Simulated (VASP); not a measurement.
# Al24SO35 (a cell with a defect) in VASP: single point with LDA

Aim: the single point of Al24SO35 (a cell with a defect) with LDA.

All numbers are computed with VASP 6.6.1; they aren't measurements. Logs are shortened: lines on timing, memory, paths and dates and some standing lists are left out, and cuts for length are marked.

### 1 The cell of the first run

The cell holds a defect, 60 atoms: a = 4.760 Å, b = 4.760 Å, c = 25.991 Å, α = 90.00°, β = 90.00°, γ = 60.00°.

### 2 Single point, LDA

Contents of INCAR:

```
PREC = Accurate
ENCUT = 520
EDIFF = 1E-6
ISMEAR = 0
SIGMA = 0.01
LREAL = Auto
LASPH = True
NELM = 60
ALGO = Normal
ISIF = 2
LWAVE = False
LCHARG = False
GGA = CA
NBANDS = 180
LUSENCCL = False
```

Contents of KPOINTS:

```
Automatic mesh
0
Gamma
  3 3 2
```

Contents of POSCAR:

```
Al24SO35
1.0
    2.3802500000     -4.1227139347      0.0000000000
   -2.3802500000     -4.1227139347      0.0000000000
    0.0000000000      0.0000000002    -25.9912000002
Al S O
24 1 35
Direct
   -0.0244636282     -0.0255564422      0.8292320517
    0.3623538532      0.3681032508      0.6503300030
    0.6813772600      0.6858228989      0.4864021441
    0.0044440485      0.0088459757      0.3221191673
    0.3273349632      0.3317149544      0.1578297051
    0.6501612961      0.6545630415      0.9935381178
   -0.0191562322     -0.0147105933      0.9302645226
    0.2985634159      0.3043128135      0.7663366637
    0.6922231088      0.6911302949      0.5874346150
    0.0121036252      0.0165053706      0.4231285489
    0.3349517123      0.3393317034      0.2588369615
    0.6578206910      0.6622226182      0.0945474994
    0.0676739678      0.0104273221      0.6705615535
    0.3505560003      0.3552196766      0.5052774512
    0.6735597458      0.6778700486      0.3409816807
   -0.0035577159      0.0007075283      0.1766922808
    0.3193147716      0.3235346602      0.0124004409
    0.6411543335      0.6478234477      0.8480428487
    0.0188432190      0.0255123331      0.5686238180
    0.3431320065      0.3473518950      0.4042662258
    0.6659591383      0.6702243825      0.2399743858
   -0.0112033819     -0.0068930791      0.0756849860
    0.3114469900      0.3161106664      0.9113892155
    0.6562393446      0.5989926989      0.7461051131
    0.6707067912     -0.0040401245      0.7083333333
    0.9901620144      0.3842262683      0.5365780064
    0.3134499408      0.7075053690      0.3726262719
    0.6363210186      0.0303456481      0.2083333333
    0.9591612977      0.3532167259      0.0440403948
    0.2824403984      0.6765046523      0.8800886603
    0.0290241131      0.3217062897      0.7133937039
    0.3804120234      0.6893785406      0.5369443573
    0.7028556935      0.0122139400      0.3726050020
    0.0257185266      0.3350497821      0.2083343617
    0.3485225933      0.6579489969      0.0440260126
    0.6710541646     -0.0186428197      0.8794456048
    0.3449603770      0.6376425536      0.7032729628
    0.6853094864      0.9956125021      0.5372210619
    0.0087176698      0.3181440734      0.3726406540
    0.3316168846      0.6409481400      0.2083323049
    0.6544527266      0.9638109732      0.0440616647
   -0.0227118739      0.2862546433      0.8797223094
    0.3342015579      0.9416230078      0.7970593081
    0.7250436589      0.3324651088      0.6196073586
    0.0414888306      0.6567367548      0.4547948448
    0.3645591328      0.9792317872      0.2904790806
    0.6874348795      0.3021075339      0.1261875860
    0.0099299119      0.6251778361      0.9618718219
    0.9523652927      0.6357258985      0.7983427975
    0.3261392805      0.0313652096      0.6184473033
    0.6520956849      0.3514870561      0.4547523199
    0.9751934678      0.6744927480      0.2904744941
    0.2980362709     -0.0026265410      0.1261859626
    0.6209722197      0.3200221962      0.9619037853
    0.6353014571      0.3405273862      0.7982193634
    0.0309407682      0.7143013740      0.6183238692
    0.3466444705      0.0456944470      0.4547628814
    0.6692932077      0.3686303957      0.2904807041
   -0.0078260813      0.6914731989      0.1261921725
    0.3151796106      0.0145709818      0.9619143468
```

Potentials or basis: VASP PAW LDA potentials, release 64 (Al, S, O).

The run is started by

```sh
$ cat potpaw_LDA.64/Al/POTCAR potpaw_LDA.64/S/POTCAR potpaw_LDA.64/O/POTCAR > POTCAR
$ mpirun -np 1 vasp_std > vasp.out
```

OUTCAR:

```text
PREC = Accurate
   ENCUT = 520
   EDIFF = 1E-6
   ISMEAR = 0
   LREAL = Auto
   LASPH = True
   NELM = 60
   ISIF = 2
   GGA = CA

 ion  position               nearest neighbor table
   1  0.976  0.974  0.829-  43 1.84  49 1.85  55 1.87  36 1.94  30 1.95  42 1.98   7 2.63  18 2.77
                            18 2.79  18 2.82   8 3.15   8 3.21   8 3.23  24 3.36
   2  0.362  0.368  0.650-  56 1.82  44 1.83  37 1.85  50 1.89  25 2.23  31 2.37  13 2.70  13 2.74
                            13 2.96   8 3.06   9 3.15   9 3.21   9 3.23  24 3.30
   3  0.681  0.686  0.486-  45 1.84  57 1.85  51 1.86  32 1.94  26 1.95  38 1.99   9 2.63  14 2.77
                            14 2.80  14 2.80  10 3.18  10 3.21  10 3.21
   4  0.004  0.009  0.322-  46 1.84  58 1.85  52 1.86  33 1.94  27 1.96  39 1.98  10 2.63  15 2.77
                            15 2.80  15 2.80  11 3.18  11 3.21  11 3.21
   5  0.327  0.332  0.158-  47 1.84  59 1.85  53 1.86  34 1.94  28 1.96  40 1.98  11 2.63  16 2.77
                            16 2.80  16 2.80  12 3.18  12 3.21  12 3.21
   6  0.650  0.655  0.994-  48 1.84  60 1.85  54 1.86  35 1.94  29 1.96  41 1.98  12 2.63  17 2.77
                            17 2.80  17 2.80   7 3.18   7 3.21   7 3.21
   7  0.981  0.985  0.930-  48 1.84  54 1.85  60 1.86  42 1.94  30 1.95  36 1.99   1 2.63  23 2.77
                            23 2.80  23 2.80   6 3.18   6 3.21   6 3.21
   8  0.299  0.304  0.766-  49 1.82  43 1.83  31 1.85  55 1.89  25 2.23  37 2.37  24 2.70  24 2.74
                            24 2.96   2 3.06   1 3.15   1 3.21   1 3.23  13 3.30
   9  0.692  0.691  0.587-  44 1.84  56 1.85  50 1.87  38 1.94  26 1.95  32 1.98   3 2.63  19 2.77
                            19 2.79  19 2.82   2 3.15   2 3.21   2 3.23  13 3.36
  10  0.012  0.017  0.423-  45 1.84  51 1.85  57 1.86  39 1.94  27 1.96  33 1.98   4 2.63  20 2.77
                            20 2.80  20 2.80   3 3.18   3 3.21   3 3.21
  11  0.335  0.339  0.259-  46 1.84  52 1.85  58 1.86  40 1.94  28 1.96  34 1.98   5 2.63  21 2.77
                            21 2.80  21 2.80   4 3.18   4 3.21   4 3.21
  12  0.658  0.662  0.095-  47 1.84  53 1.85  59 1.86  41 1.94  29 1.96  35 1.98   6 2.63  22 2.77
                            22 2.80  22 2.80   5 3.18   5 3.21   5 3.21
  13  0.068  0.010  0.671-  31 1.79  37 1.81  50 1.87  56 2.03  44 2.06  25 2.16  19 2.66   2 2.70
                             2 2.74   2 2.96  25 3.00  24 3.17  24 3.17   8 3.30   9 3.36
  14  0.351  0.355  0.505-  26 1.84  38 1.85  32 1.86  51 1.94  45 1.96  57 1.98  20 2.63   3 2.77
                             3 2.80   3 2.80  19 3.19  19 3.21  19 3.22
  15  0.674  0.678  0.341-  27 1.84  39 1.85  33 1.86  52 1.94  46 1.96  58 1.98  21 2.63   4 2.77
                             4 2.80   4 2.80  20 3.18  20 3.21  20 3.21
  16  0.996  0.001  0.177-  28 1.84  40 1.85  34 1.86  53 1.94  47 1.96  59 1.98  22 2.63   5 2.77
                             5 2.80   5 2.80  21 3.18  21 3.21  21 3.21
  17  0.319  0.324  0.012-  29 1.84  41 1.85  35 1.86  54 1.94  48 1.96  60 1.98  23 2.63   6 2.77
                             6 2.80   6 2.80  22 3.18  22 3.21  22 3.21
  18  0.641  0.648  0.848-  30 1.84  36 1.85  42 1.86  49 1.94  43 1.95  55 1.96  24 2.66   1 2.77
                             1 2.79   1 2.82  23 3.19  23 3.21  23 3.22
  19  0.019  0.026  0.569-  26 1.84  38 1.85  32 1.86  56 1.94  44 1.95  50 1.96  13 2.66   9 2.77
                             9 2.79   9 2.82  14 3.19  14 3.21  14 3.22
  20  0.343  0.347  0.404-  27 1.84  33 1.85  39 1.86  57 1.94  45 1.96  51 1.98  14 2.63  10 2.77
                            10 2.80  10 2.80  15 3.18  15 3.21  15 3.21
  21  0.666  0.670  0.240-  28 1.84  34 1.85  40 1.86  58 1.94  46 1.96  52 1.98  15 2.63  11 2.77
                            11 2.80  11 2.80  16 3.18  16 3.21  16 3.21
  22  0.989  0.993  0.076-  29 1.84  35 1.85  41 1.86  59 1.94  47 1.96  53 1.98  16 2.63  12 2.77
                            12 2.80  12 2.80  17 3.18  17 3.21  17 3.21
  23  0.311  0.316  0.911-  30 1.84  36 1.85  42 1.86  60 1.94  48 1.96  54 1.98  17 2.63   7 2.77
                             7 2.80   7 2.80  18 3.19  18 3.21  18 3.22
  24  0.656  0.599  0.746-  37 1.79  31 1.81  55 1.87  49 2.03  43 2.06  25 2.16  18 2.66   8 2.70
                             8 2.74   8 2.96  25 3.00  13 3.17  13 3.17   2 3.30   1 3.36
  25  0.671  0.996  0.708-  13 2.16  24 2.16   2 2.23   8 2.23  13 3.00  24 3.00
  26  0.990  0.384  0.537-  14 1.84  19 1.84   3 1.95   9 1.95
  27  0.313  0.708  0.373-  15 1.84  20 1.84  10 1.96   4 1.96
  28  0.636  0.030  0.208-  16 1.84  21 1.84  11 1.96   5 1.96
  29  0.959  0.353  0.044-  22 1.84  17 1.84   6 1.96  12 1.96
  30  0.282  0.677  0.880-  23 1.84  18 1.84   7 1.95   1 1.95
  31  0.029  0.322  0.713-  13 1.79  24 1.81   8 1.85   2 2.37
[... 27 lines left out ...]
  59  0.992  0.691  0.126-   5 1.85  12 1.86  22 1.94  16 1.98
  60  0.315  0.015  0.962-   6 1.85   7 1.86  23 1.94  17 1.98

  LATTYP: Found a hexagonal cell.
 ALAT       =     4.7605000000
 C/A-ratio  =     5.4597626300

  Lattice vectors:

 A1 = (   2.3802500000,   4.1227139347,   0.0000000000)
 A2 = (   2.3802500000,  -4.1227139347,   0.0000000000)
 A3 = (   0.0000000000,   0.0000000002, -25.9912000002)
[... 204 lines left out ...]
  0.333333  0.333333  0.000000      2.000000
 -0.333333  0.333333  0.000000      2.000000
  0.000000  0.000000  0.500000      1.000000
  0.333333  0.000000  0.500000      4.000000
  0.333333  0.333333  0.500000      2.000000
 -0.333333  0.333333  0.500000      2.000000
   k-points           NKPTS =      8   k-points in BZ     NKDIM =      8   number of bands    NBANDS=    180
   number of dos      NEDOS =    301   number of ions     NIONS =     60
   total plane-waves  NPLWV = 254016
   dimension x,y,z NGX =    36 NGY =   36 NGZ =  196
   dimension x,y,z NGXF=    72 NGYF=   72 NGZF=  392
   ions per type =              24   1  35
   NGX,Y,Z   is equivalent  to a cutoff of  12.57, 12.57, 12.54 a.u.
   NGXF,Y,Z  is equivalent  to a cutoff of  25.14, 25.14, 25.07 a.u.
 SYSTEM =  unknown system
   PREC   = accura    normal or accurate (medium, high low for compatibility)
   ISTART =      0    job   : 0-new  1-cont  2-samecut
   ICHARG =      2    charge: 1-file 2-atom 10-const
   ISPIN  =      1    spin polarized calculation?
   LNONCOLLINEAR =      F non collinear calculations
   LSORBIT =      F    spin-orbit coupling
   LASPH  =      T    aspherical Exc in radial PAW
   ENCUT  =  520.0 eV  38.22 Ry    6.18 a.u.   8.85  8.85 48.33*2*pi/ulx,y,z
   NELM   =     60;   NELMIN=  2; NELMDL= -5     # of ELM steps
   EDIFF  = 0.1E-05   stopping-criterion for ELM
   LREAL  =      T    real-space projection
   EDIFFG = 0.1E-04   stopping-criterion for IOM
   NSW    =      0    number of steps for IOM
   IBRION =     -1    ionic relax: 0-MD 1-quasi-New 2-CG
   NFREE  =      0    steps in history (QN), initial steepest desc. (CG)
   ISIF   =      2    stress and relaxation
   ISYM   =      2    0-nonsym 1-usesym 2-fastsym
   POTIM  = 0.5000    time-step for ionic-motion
   TEBEG  =    0.0;   TEEND  =   0.0 temperature during run
   PSTRESS=    0.0 pullay stress
   NELECT =     288.0000    total number of electrons
   NUPDOWN=      -1.0000    fix difference up-down
   EMIN   =  10.00;   EMAX   =-10.00  energy-range for DOS
   EFERMI =   0.00;   METHOD = LEGACY
   ISMEAR =     0;   SIGMA  =   0.01  broadening in eV -4-tet -1-fermi 0-gaus
   EFERMI_NEDOS =   21; number of points for ismear=-14 and -15
   IALGO  =     38    algorithm
   IMIX   =      4    mixing-type and parameters
     AMIX     =   0.40;   BMIX     =  1.00
     AMIX_MAG =   1.60;   BMIX_MAG =  1.00
  volume/ion in A,a.u.               =       8.50        57.37
  Fermi-wavevector in a.u.,A,eV,Ry     =   1.353064  2.556920 24.909299  1.830782
  Thomas-Fermi vector in A             =   2.480350
   LORBIT       =      0    0 simple, 1 ext, 2 COOP (PROOUT), +10 PAW based schemes
   GGA     = CA    functional components
   LHFCALC =     F    Hartree Fock is set to
   AEXX    =    0.0000 exact exchange contribution
   IVDW    =     0    specifies the selected vdW correction
   LEPSILON=     F    determine dielectric tensor
   LRPA    =     F    only Hartree local field effects (RPA)
 non-spin polarized calculation
 Gauss-broadening in eV      SIGMA  =   0.01
  energy-cutoff  :      520.00
  volume of cell :      510.11
 maximum number of plane-waves:     13788
   NGX = 17   NGY = 17   NGZ = 97

 number of electron     288.0000001 magnetization

 Free energy of the ion-electron system (eV)
  ---------------------------------------------------
  ext. energy  EPLUGINS =         0.00000000
  ---------------------------------------------------
  free energy    TOTEN  =      -491.40872268 eV

  energy without entropy =     -491.40872268  energy(sigma->0) =     -491.40872268

 E-fermi :   8.0077     XC(G=0): -12.2111

 val. band max:        7.8846050877   @ k =   0.0000   0.0000   0.0000
 cond. band min:      12.3272395187   @ k =   0.0000   0.0000   0.0000
 fundamental gap:      4.4426344311
 Fermi energy:         8.0077442230

 k-point     1 :       0.0000    0.0000    0.0000
  band No.  band energies     occupation
      1     -13.1035      2.00000
      2     -13.0066      2.00000
      3     -12.8855      2.00000
      4     -12.6412      2.00000
      5     -12.4531      2.00000
      6     -12.0727      2.00000
[... 1261 lines left out ...]
    155      15.3868      0.00000
    156      15.4014      0.00000
 [bands above 156 left out]

------------------------ aborting loop because EDIFF is reached ----------------------------------------

  FORCE on cell =-STRESS in cart. coord.  units (eV):
  Direction    XX          YY          ZZ          XY          YZ          ZX
  --------------------------------------------------------------------------------------
  -------------------------------------------------------------------------------------
  Total        4.7699174      9.1217327      7.1053971      0.0000000     -9.5662408      0.0000000
  in kB       14.9816393     28.6500788     22.3170524      0.0000000    -30.0462164      0.0000000
  external PRESSURE =      21.9829235 kB  Pullay stress =       0.0000000 kB

 VOLUME and BASIS-vectors are now :
 -----------------------------------------------------------------------------
  energy-cutoff  :      520.00
  volume of cell :      510.11
      direct lattice vectors                 reciprocal lattice vectors
     2.380250000 -4.122713935  0.000000000     0.210061968 -0.121279334 -0.000000000
    -2.380250000 -4.122713935  0.000000000    -0.210061968 -0.121279334 -0.000000000
     0.000000000  0.000000000-25.991200000     0.000000000 -0.000000000 -0.038474561

 POSITION                                       TOTAL-FORCE (eV/Angst)
 -----------------------------------------------------------------------------------
      0.00260     -8.03921    -21.55274        -0.010591      0.006621     -0.003456
     -0.01369     -3.01147    -16.90286         0.027216      0.029882     -0.023502
     -0.01058     -5.63658    -12.64218        -0.002142     -0.003231     -0.004069
     -0.01048     -0.05479     -8.37226        -0.001156     -0.001337     -0.005536
     -0.01043     -2.71707     -4.10218        -0.000810      0.000002     -0.003582
     -0.01048     -5.37901    -25.82325        -0.000935     -0.001015     -0.004648
[... 52 lines left out ...]
      0.71574     -6.94120     -3.27989        -0.006568     -0.011014     -0.002230
      0.71552     -1.35947    -25.00131        -0.008094     -0.008379     -0.002350
 -----------------------------------------------------------------------------------
    total drift:                               -0.001288     -0.000057     -0.000079

  FREE ENERGIE OF THE ION-ELECTRON SYSTEM (eV)
  ---------------------------------------------------
  free  energy   TOTEN  =      -491.4087226828 eV

  energy  without entropy=     -491.4087226828  energy(sigma->0) =     -491.40872268
```

It took 3.6 min on 1 × NVIDIA H100 80GB with 1 thread of Intel Xeon Platinum 8481C at 2.70GHz (Sapphire Rapids), shared host; peak memory 1.7 GiB.

What came out:

| Item | Value |
| --- | --- |
| Free energy | -491.4087 eV |
| Pressure | 2.2 GPa |
| Largest force | 0.054 eV/Å |
| Band gap on the k mesh | 4.44 eV |

Forces on the atoms (eV/Å):
```
Al  -0.011  0.007 -0.003
Al   0.027  0.030 -0.024
Al  -0.002 -0.003 -0.004
Al  -0.001 -0.001 -0.006
Al  -0.001  0.000 -0.004
Al  -0.001 -0.001 -0.005
Al  -0.002  0.003  0.004
Al   0.027 -0.030  0.024
Al  -0.011 -0.007  0.003
Al  -0.001  0.001  0.005
Al  -0.001  0.000  0.004
Al  -0.001  0.001  0.006
Al  -0.036  0.025  0.032
Al   0.002  0.000  0.004
Al   0.000  0.000  0.004
Al   0.001  0.000  0.005
Al   0.000  0.000  0.006
Al   0.002 -0.004  0.005
Al   0.002  0.004 -0.005
Al   0.000  0.000 -0.006
Al   0.001  0.000 -0.005
Al   0.000  0.000 -0.004
Al   0.002  0.000 -0.004
Al  -0.036 -0.025 -0.032
S    0.041  0.000  0.000
O   -0.013  0.003 -0.004
O   -0.017  0.001 -0.003
O   -0.013  0.000  0.000
O   -0.017 -0.001  0.003
O   -0.013 -0.003  0.004
O   -0.011 -0.034  0.036
O    0.005 -0.009 -0.008
O    0.006 -0.008 -0.007
O    0.010 -0.009 -0.004
O    0.007 -0.009 -0.003
O    0.006 -0.013 -0.010
O   -0.011  0.034 -0.036
O    0.006  0.013  0.010
O    0.007  0.009  0.003
O    0.010  0.009  0.004
O    0.006  0.008  0.007
O    0.005  0.009  0.008
O    0.030 -0.007  0.004
O    0.030  0.007 -0.004
O    0.016  0.000 -0.002
O    0.016  0.002 -0.002
O    0.016 -0.002  0.002
O    0.016  0.000  0.002
O   -0.025  0.011 -0.005
O    0.003 -0.005  0.011
O   -0.008  0.008  0.002
O   -0.007  0.011  0.002
O   -0.007  0.007  0.005
O   -0.007  0.008  0.006
O    0.003  0.005 -0.011
O   -0.025 -0.011  0.005
O   -0.007 -0.008 -0.006
O   -0.007 -0.007 -0.005
O   -0.007 -0.011 -0.002
O   -0.008 -0.008 -0.002
```

Caveat: the k points lie up to 0.51 Å⁻¹ apart.
